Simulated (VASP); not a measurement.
# YCl3 (C2/m) in VASP: single point with r2SCAN+rVV10

Aim: the single point of YCl3 with r2SCAN+rVV10.

Program: VASP 6.6.1. These are calculated values, not measurements. Logs are shortened: lines on timing, memory, paths and dates and some standing lists are left out, and cuts for length are marked.

**1. The cell of the first run**

It takes space group C2/m (No. 12, monoclinic). The conventional cell has a = 6.852 Å, b = 11.834 Å, c = 6.335 Å, α = 90.00°, β = 110.94°, γ = 90.00°. Y (site symmetry 2) has 6 Cl at 2.64 Å within 3.5 Å. Cl (site symmetry m) has 2 Y at 2.64 Å and 1 Cl at 3.52 Å within 3.6 Å. Within 3.9 Å of Cl (site symmetry 1) lie 2 Y at 2.64 Å and 10 Cl at 3.50 to 3.84 Å.

**2. Single point, r2SCAN+rVV10**

POSCAR reads:

```
YCl3
1.0
    3.4259310238     -5.9168804976      0.0059890600
    3.4259310238      5.9168804976      0.0059890600
   -2.2747580318      0.0000000000      5.9130101367
Y Cl
2 6
Direct
    0.8337538551      0.1662461449      0.0000000000
    0.1662461449      0.8337538551      0.0000000000
    0.2200279493      0.2200279493      0.2523794227
    0.7799720507      0.7799720507      0.7476205773
    0.0626100599      0.4189898177      0.7549775714
    0.5810101823      0.9373899401      0.2450224286
    0.9373899401      0.5810101823      0.2450224286
    0.4189898177      0.0626100599      0.7549775714
```

INCAR.step1 reads:

```
ALGO = Normal
EDIFF = 1E-4
ENCUT = 520
GGA = PE
ISMEAR = 0
LASPH = T
LCHARG = F
LREAL = F
LWAVE = T
NBANDS = 42
NELM = 60
PREC = Accurate
SIGMA = 0.02
```

INCAR.step2 reads:

```
ALGO = Normal
BPARAM = 11.95
CPARAM = 0.0093
EDIFF = 1E-6
ENCUT = 520
ISIF = 2
ISMEAR = 0
ISTART = 1
IVDW_NL = 2
LASPH = T
LCHARG = T
LELF = T
LMIXTAU = T
LREAL = F
LUSE_VDW = T
LVHAR = T
LWAVE = F
METAGGA = R2SCAN
NBANDS = 42
NELM = 60
PREC = Accurate
SIGMA = 0.02
```

KPOINTS reads:

```
k-points
0
Gamma
  4 4 4
```

Potentials or basis: VASP PAW PBE potentials, release 64 (Y_sv, Cl).

Started as:

```
cat potpaw_PBE.64/Y_sv/POTCAR potpaw_PBE.64/Cl/POTCAR > POTCAR
cp INCAR.step1 INCAR
mpirun -np 1 vasp_std > vasp.out
cp INCAR.step2 INCAR
mpirun -np 1 vasp_std > vasp.out
```

OUTCAR:

```text
BPARAM = 11.95
   EDIFF = 1E-6
   ENCUT = 520
   ISIF = 2
   ISMEAR = 0
   ISTART = 1
   IVDW_NL = 2
   LASPH = T
   LREAL = F
   METAGGA = R2SCAN
   NELM = 60
   PREC = Accurate

 ion  position               nearest neighbor table
   1  0.834  0.166  0.000-   3 2.64   4 2.64   7 2.64   8 2.64   5 2.64   6 2.64   2 3.93   2 3.96
                             2 3.96
   2  0.166  0.834  0.000-   3 2.64   4 2.64   5 2.64   6 2.64   7 2.64   8 2.64   1 3.93   1 3.96
                             1 3.96
   3  0.220  0.220  0.252-   1 2.64   2 2.64
   4  0.780  0.780  0.748-   1 2.64   2 2.64
   5  0.063  0.419  0.755-   2 2.64   1 2.64
   6  0.581  0.937  0.245-   2 2.64   1 2.64
   7  0.937  0.581  0.245-   1 2.64   2 2.64
   8  0.419  0.063  0.755-   1 2.64   2 2.64

  LATTYP: Found a base centered monoclinic cell.
 ALAT       =     6.8518725174
 B/A-ratio  =     1.7270842336
 C/A-ratio  =     0.9246337519
 COS(beta)  =    -0.3574189103

  Lattice vectors:

 A1 = (   3.4259310238,  -5.9168804976,   0.0059890600)
 A2 = (   3.4259310238,   5.9168804976,   0.0059890600)
 A3 = (  -2.2747580318,   0.0000000000,   5.9130101367)

Analysis of symmetry for initial positions (statically):
=====================================================================
 Subroutine PRICEL returns:
 Original cell was already a primitive cell.

 Routine SETGRP: Setting up the symmetry group for a
 base centered monoclinic supercell.

 Subroutine GETGRP returns: Found  4 space group operations
 (whereof  4 operations were pure point group operations)
 out of a pool of  4 trial point group operations.

The static configuration has the point symmetry C_2h.

Analysis of symmetry for dynamics (positions and initial velocities):
=====================================================================
 Subroutine PRICEL returns:
 Original cell was already a primitive cell.

 Routine SETGRP: Setting up the symmetry group for a
 base centered monoclinic supercell.

 Subroutine GETGRP returns: Found  4 space group operations
 (whereof  4 operations were pure point group operations)
 out of a pool of  4 trial point group operations.

The dynamic configuration has the point symmetry C_2h.

 Subroutine INISYM returns: Found  4 space group operations
 (whereof  4 operations are pure point group operations),
 and found     1 'primitive' translations

----------------------------------------------------------------------------------------

                                     Primitive cell

  volume of cell :     239.8844

  direct lattice vectors                    reciprocal lattice vectors
     3.425931024 -5.916880498  0.005989060     0.145847643 -0.084503988  0.056108156
     3.425931024  5.916880498  0.005989060     0.145847643  0.084503988  0.056108156
    -2.274758032  0.000000000  5.913010137    -0.000295447  0.000000000  0.169004941

  length of vectors
     6.837142245  6.837142245  6.335472593     0.177652988  0.177652988  0.169005199

  position of ions in fractional coordinates (direct lattice)
     0.833753855  0.166246145  0.000000000
     0.166246145  0.833753855  0.000000000
     0.220027949  0.220027949  0.252379423
     0.779972051  0.779972051  0.747620577
     0.062610060  0.418989818  0.754977571
     0.581010182  0.937389940  0.245022429
     0.937389940  0.581010182  0.245022429
     0.418989818  0.062610060  0.754977571

  ion indices of the primitive-cell ions
   primitive index   ion index
                 1           1
                 2           2
                 3           3
                 4           4
                 5           5
                 6           6
                 7           7
                 8           8

----------------------------------------------------------------------------------------

 KPOINTS: k-points

Automatic generation of k-mesh.
 Grid dimensions read from file:
 generate k-points for:    4    4    4

 Generating k-lattice:

  Cartesian coordinates                     Fractional coordinates (reciprocal lattice)
     0.036461911 -0.021125997  0.014027039     0.250000000 -0.000000000  0.000000000
     0.036461911  0.021125997  0.014027039    -0.000000000  0.250000000  0.000000000
    -0.000073862  0.000000000  0.042251235     0.000000000  0.000000000  0.250000000

  Length of vectors
     0.044413247  0.044413247  0.042251300

  Shift w.r.t. Gamma in fractional coordinates (k-lattice)
     0.000000000  0.000000000  0.000000000

 Subroutine IBZKPT returns following result:
 ===========================================

 Found     24 irreducible k-points:

 Following reciprocal coordinates:
            Coordinates               Weight
  0.000000  0.000000  0.000000      1.000000
  0.250000 -0.000000  0.000000      4.000000
  0.500000 -0.000000  0.000000      2.000000
  0.250000  0.250000  0.000000      2.000000
  0.500000  0.250000  0.000000      4.000000
 -0.250000  0.250000  0.000000      2.000000
[... 16 lines left out ...]
 -0.250000  0.250000  0.500000      2.000000
  0.500000  0.500000  0.500000      1.000000
   k-points           NKPTS =     24   k-points in BZ     NKDIM =     24   number of bands    NBANDS=     42
   number of dos      NEDOS =    301   number of ions     NIONS =      8
   total plane-waves  NPLWV = 139968
   dimension x,y,z NGX =    54 NGY =   54 NGZ =   48
   dimension x,y,z NGXF=   108 NGYF=  108 NGZF=   96
   ions per type =               2   6
   NGX,Y,Z   is equivalent  to a cutoff of  13.13, 13.13, 12.60 a.u.
   NGXF,Y,Z  is equivalent  to a cutoff of  26.26, 26.26, 25.19 a.u.
 SYSTEM =  unknown system
   PREC   = accura    normal or accurate (medium, high low for compatibility)
   ISTART =      1    job   : 0-new  1-cont  2-samecut
   ICHARG =      0    charge: 1-file 2-atom 10-const
   ISPIN  =      1    spin polarized calculation?
   LNONCOLLINEAR =      F non collinear calculations
   LSORBIT =      F    spin-orbit coupling
   LASPH  =      T    aspherical Exc in radial PAW
   ENCUT  =  520.0 eV  38.22 Ry    6.18 a.u.  12.71 12.71 11.78*2*pi/ulx,y,z
   NELM   =     60;   NELMIN=  2; NELMDL=  0     # of ELM steps
   EDIFF  = 0.1E-05   stopping-criterion for ELM
   LREAL  =      F    real-space projection
   EDIFFG = 0.1E-04   stopping-criterion for IOM
   NSW    =      0    number of steps for IOM
   IBRION =     -1    ionic relax: 0-MD 1-quasi-New 2-CG
   NFREE  =      0    steps in history (QN), initial steepest desc. (CG)
   ISIF   =      2    stress and relaxation
   ISYM   =      2    0-nonsym 1-usesym 2-fastsym
   POTIM  = 0.5000    time-step for ionic-motion
   TEBEG  =    0.0;   TEEND  =   0.0 temperature during run
   PSTRESS=    0.0 pullay stress
   NELECT =      64.0000    total number of electrons
   NUPDOWN=      -1.0000    fix difference up-down
   EMIN   =  10.00;   EMAX   =-10.00  energy-range for DOS
   EFERMI =   0.00;   METHOD = LEGACY
   ISMEAR =     0;   SIGMA  =   0.02  broadening in eV -4-tet -1-fermi 0-gaus
   EFERMI_NEDOS =   21; number of points for ismear=-14 and -15
   IALGO  =     38    algorithm
   IMIX   =      4    mixing-type and parameters
     AMIX     =   0.40;   BMIX     =  1.00
     AMIX_MAG =   1.60;   BMIX_MAG =  1.00
  volume/ion in A,a.u.               =      29.99       202.35
  Fermi-wavevector in a.u.,A,eV,Ry     =   1.053903  1.991589 15.112160  1.110712
  Thomas-Fermi vector in A             =   2.189043
   LORBIT       =      0    0 simple, 1 ext, 2 COOP (PROOUT), +10 PAW based schemes
   METAGGA = R2SCAN    functional components
   LHFCALC =     F    Hartree Fock is set to
   AEXX    =    0.0000 exact exchange contribution
   IVDW_NL    =     2    kernel type
   BPARAM     =11.9500
   IVDW    =     0    specifies the selected vdW correction
   LEPSILON=     F    determine dielectric tensor
   LRPA    =     F    only Hartree local field effects (RPA)
 non-spin polarized calculation
 Gauss-broadening in eV      SIGMA  =   0.02
  energy-cutoff  :      520.00
  volume of cell :      239.88
 maximum number of plane-waves:      6476
 NGX is ok and might be reduce to    54
   NGX = 25   NGY = 25   NGZ = 23

 number of electron      64.0000003 magnetization

 Free energy of the ion-electron system (eV)
  ---------------------------------------------------
  ext. energy  EPLUGINS =         0.00000000
  ---------------------------------------------------
  free energy    TOTEN  =       -95.92697196 eV

  energy without entropy =      -95.92697196  energy(sigma->0) =      -95.92697196

 E-fermi :  -1.2448     XC(G=0):  -8.4142

 val. band max:       -1.4170713554   @ k =   0.0000   0.0000   0.0000
 cond. band min:       3.6369846660   @ k =   0.5000   0.5000   0.0000
 fundamental gap:      5.0540560214
 Fermi energy:        -1.2448145474

 k-point     1 :       0.0000    0.0000    0.0000
  band No.  band energies     occupation
      1     -43.2715      2.00000
      2     -43.2590      2.00000
      3     -22.7366      2.00000
      4     -22.7354      2.00000
      5     -22.6944      2.00000
      6     -22.6038      2.00000
[... 34 lines left out ...]
     41       6.5599      0.00000
     42       6.5711      0.00000

 k-point     2 :       0.2500   -0.0000    0.0000
  band No.  band energies     occupation
      1     -43.2699      2.00000
      2     -43.2605      2.00000
      3     -22.7464      2.00000
      4     -22.7212      2.00000
      5     -22.6824      2.00000
      6     -22.6169      2.00000
[... 34 lines left out ...]
     41       6.5036      0.00000
     42       6.6469      0.00000

 k-point     3 :       0.5000   -0.0000    0.0000
  band No.  band energies     occupation
      1     -43.2674      2.00000
      2     -43.2630      2.00000
      3     -22.7547      2.00000
      4     -22.7017      2.00000
      5     -22.6678      2.00000
      6     -22.6315      2.00000
[... 897 lines left out ...]
      4     -22.7222      2.00000
      5     -22.6837      2.00000
      6     -22.6178      2.00000
[... 34 lines left out ...]
     41       6.5833      0.00000
     42       6.7442      0.00000

 k-point    24 :       0.5000    0.5000    0.5000
  band No.  band energies     occupation
      1     -43.2671      2.00000
      2     -43.2633      2.00000
      3     -22.7533      2.00000
      4     -22.7032      2.00000
      5     -22.6674      2.00000
      6     -22.6342      2.00000
[... 34 lines left out ...]
     41       6.5702      0.00000
     42       6.6573      0.00000

------------------------ aborting loop because EDIFF is reached ----------------------------------------

  FORCE on cell =-STRESS in cart. coord.  units (eV):
  Direction    XX          YY          ZZ          XY          YZ          ZX
  --------------------------------------------------------------------------------------
  -------------------------------------------------------------------------------------
  Total       -0.1204933     -0.1393830     -0.1216867      0.0000000      0.0000000     -0.0094296
  in kB       -0.8047696     -0.9309329     -0.8127398      0.0000000      0.0000000     -0.0629800
  external PRESSURE =      -0.8494808 kB  Pullay stress =       0.0000000 kB

 VOLUME and BASIS-vectors are now :
 -----------------------------------------------------------------------------
  energy-cutoff  :      520.00
  volume of cell :      239.88
      direct lattice vectors                 reciprocal lattice vectors
     3.425931024 -5.916880498  0.005989060     0.145847643 -0.084503988  0.056108156
     3.425931024  5.916880498  0.005989060     0.145847643  0.084503988  0.056108156
    -2.274758032  0.000000000  5.913010137    -0.000295447  0.000000000  0.169004941

 POSITION                                       TOTAL-FORCE (eV/Angst)
 -----------------------------------------------------------------------------------
      3.42593     -3.94956      0.00599        -0.000000      0.003006      0.000000
      3.42593      3.94956      0.00599        -0.000000     -0.003006      0.000000
      0.93350      0.00000      1.49496        -0.000041     -0.000000      0.001275
      3.64360      0.00000      4.43003         0.000041     -0.000000     -0.001275
     -0.06746      2.10866      4.46707         0.001894     -0.000477      0.000259
      4.64457      2.10866      1.45791        -0.001894     -0.000477     -0.000259
      4.64457     -2.10866      1.45791        -0.001894      0.000477     -0.000259
     -0.06746     -2.10866      4.46707         0.001894      0.000477      0.000259
 -----------------------------------------------------------------------------------
    total drift:                                0.000000     -0.000000     -0.000000

  FREE ENERGIE OF THE ION-ELECTRON SYSTEM (eV)
  ---------------------------------------------------
  free  energy   TOTEN  =       -95.9269719554 eV

  energy  without entropy=      -95.9269719554  energy(sigma->0) =      -95.92697196
```

Wall time 15 min (1 thread of Intel Xeon 6975P-C (Granite Rapids), shared host); peak memory 1 GiB.

Results:

| Quantity | Value |
| --- | --- |
| Free energy | -95.9270 eV |
| Pressure | -0.1 GPa |
| Largest force | 0.003 eV/Å |
| Band gap on the k mesh | 5.05 eV (least direct gap 5.15 eV) |

Forces on the atoms (eV/Å):
```
Y    0.000  0.003  0.000
Y    0.000 -0.003  0.000
Cl   0.000  0.000  0.001
Cl   0.000  0.000 -0.001
Cl   0.002  0.000  0.000
Cl  -0.002  0.000  0.000
Cl  -0.002  0.000  0.000
Cl   0.002  0.000  0.000
```

Caveat: the PAW data sets were made with another functional, which shifts forces and pressure a little. A k mesh can miss the band edges.
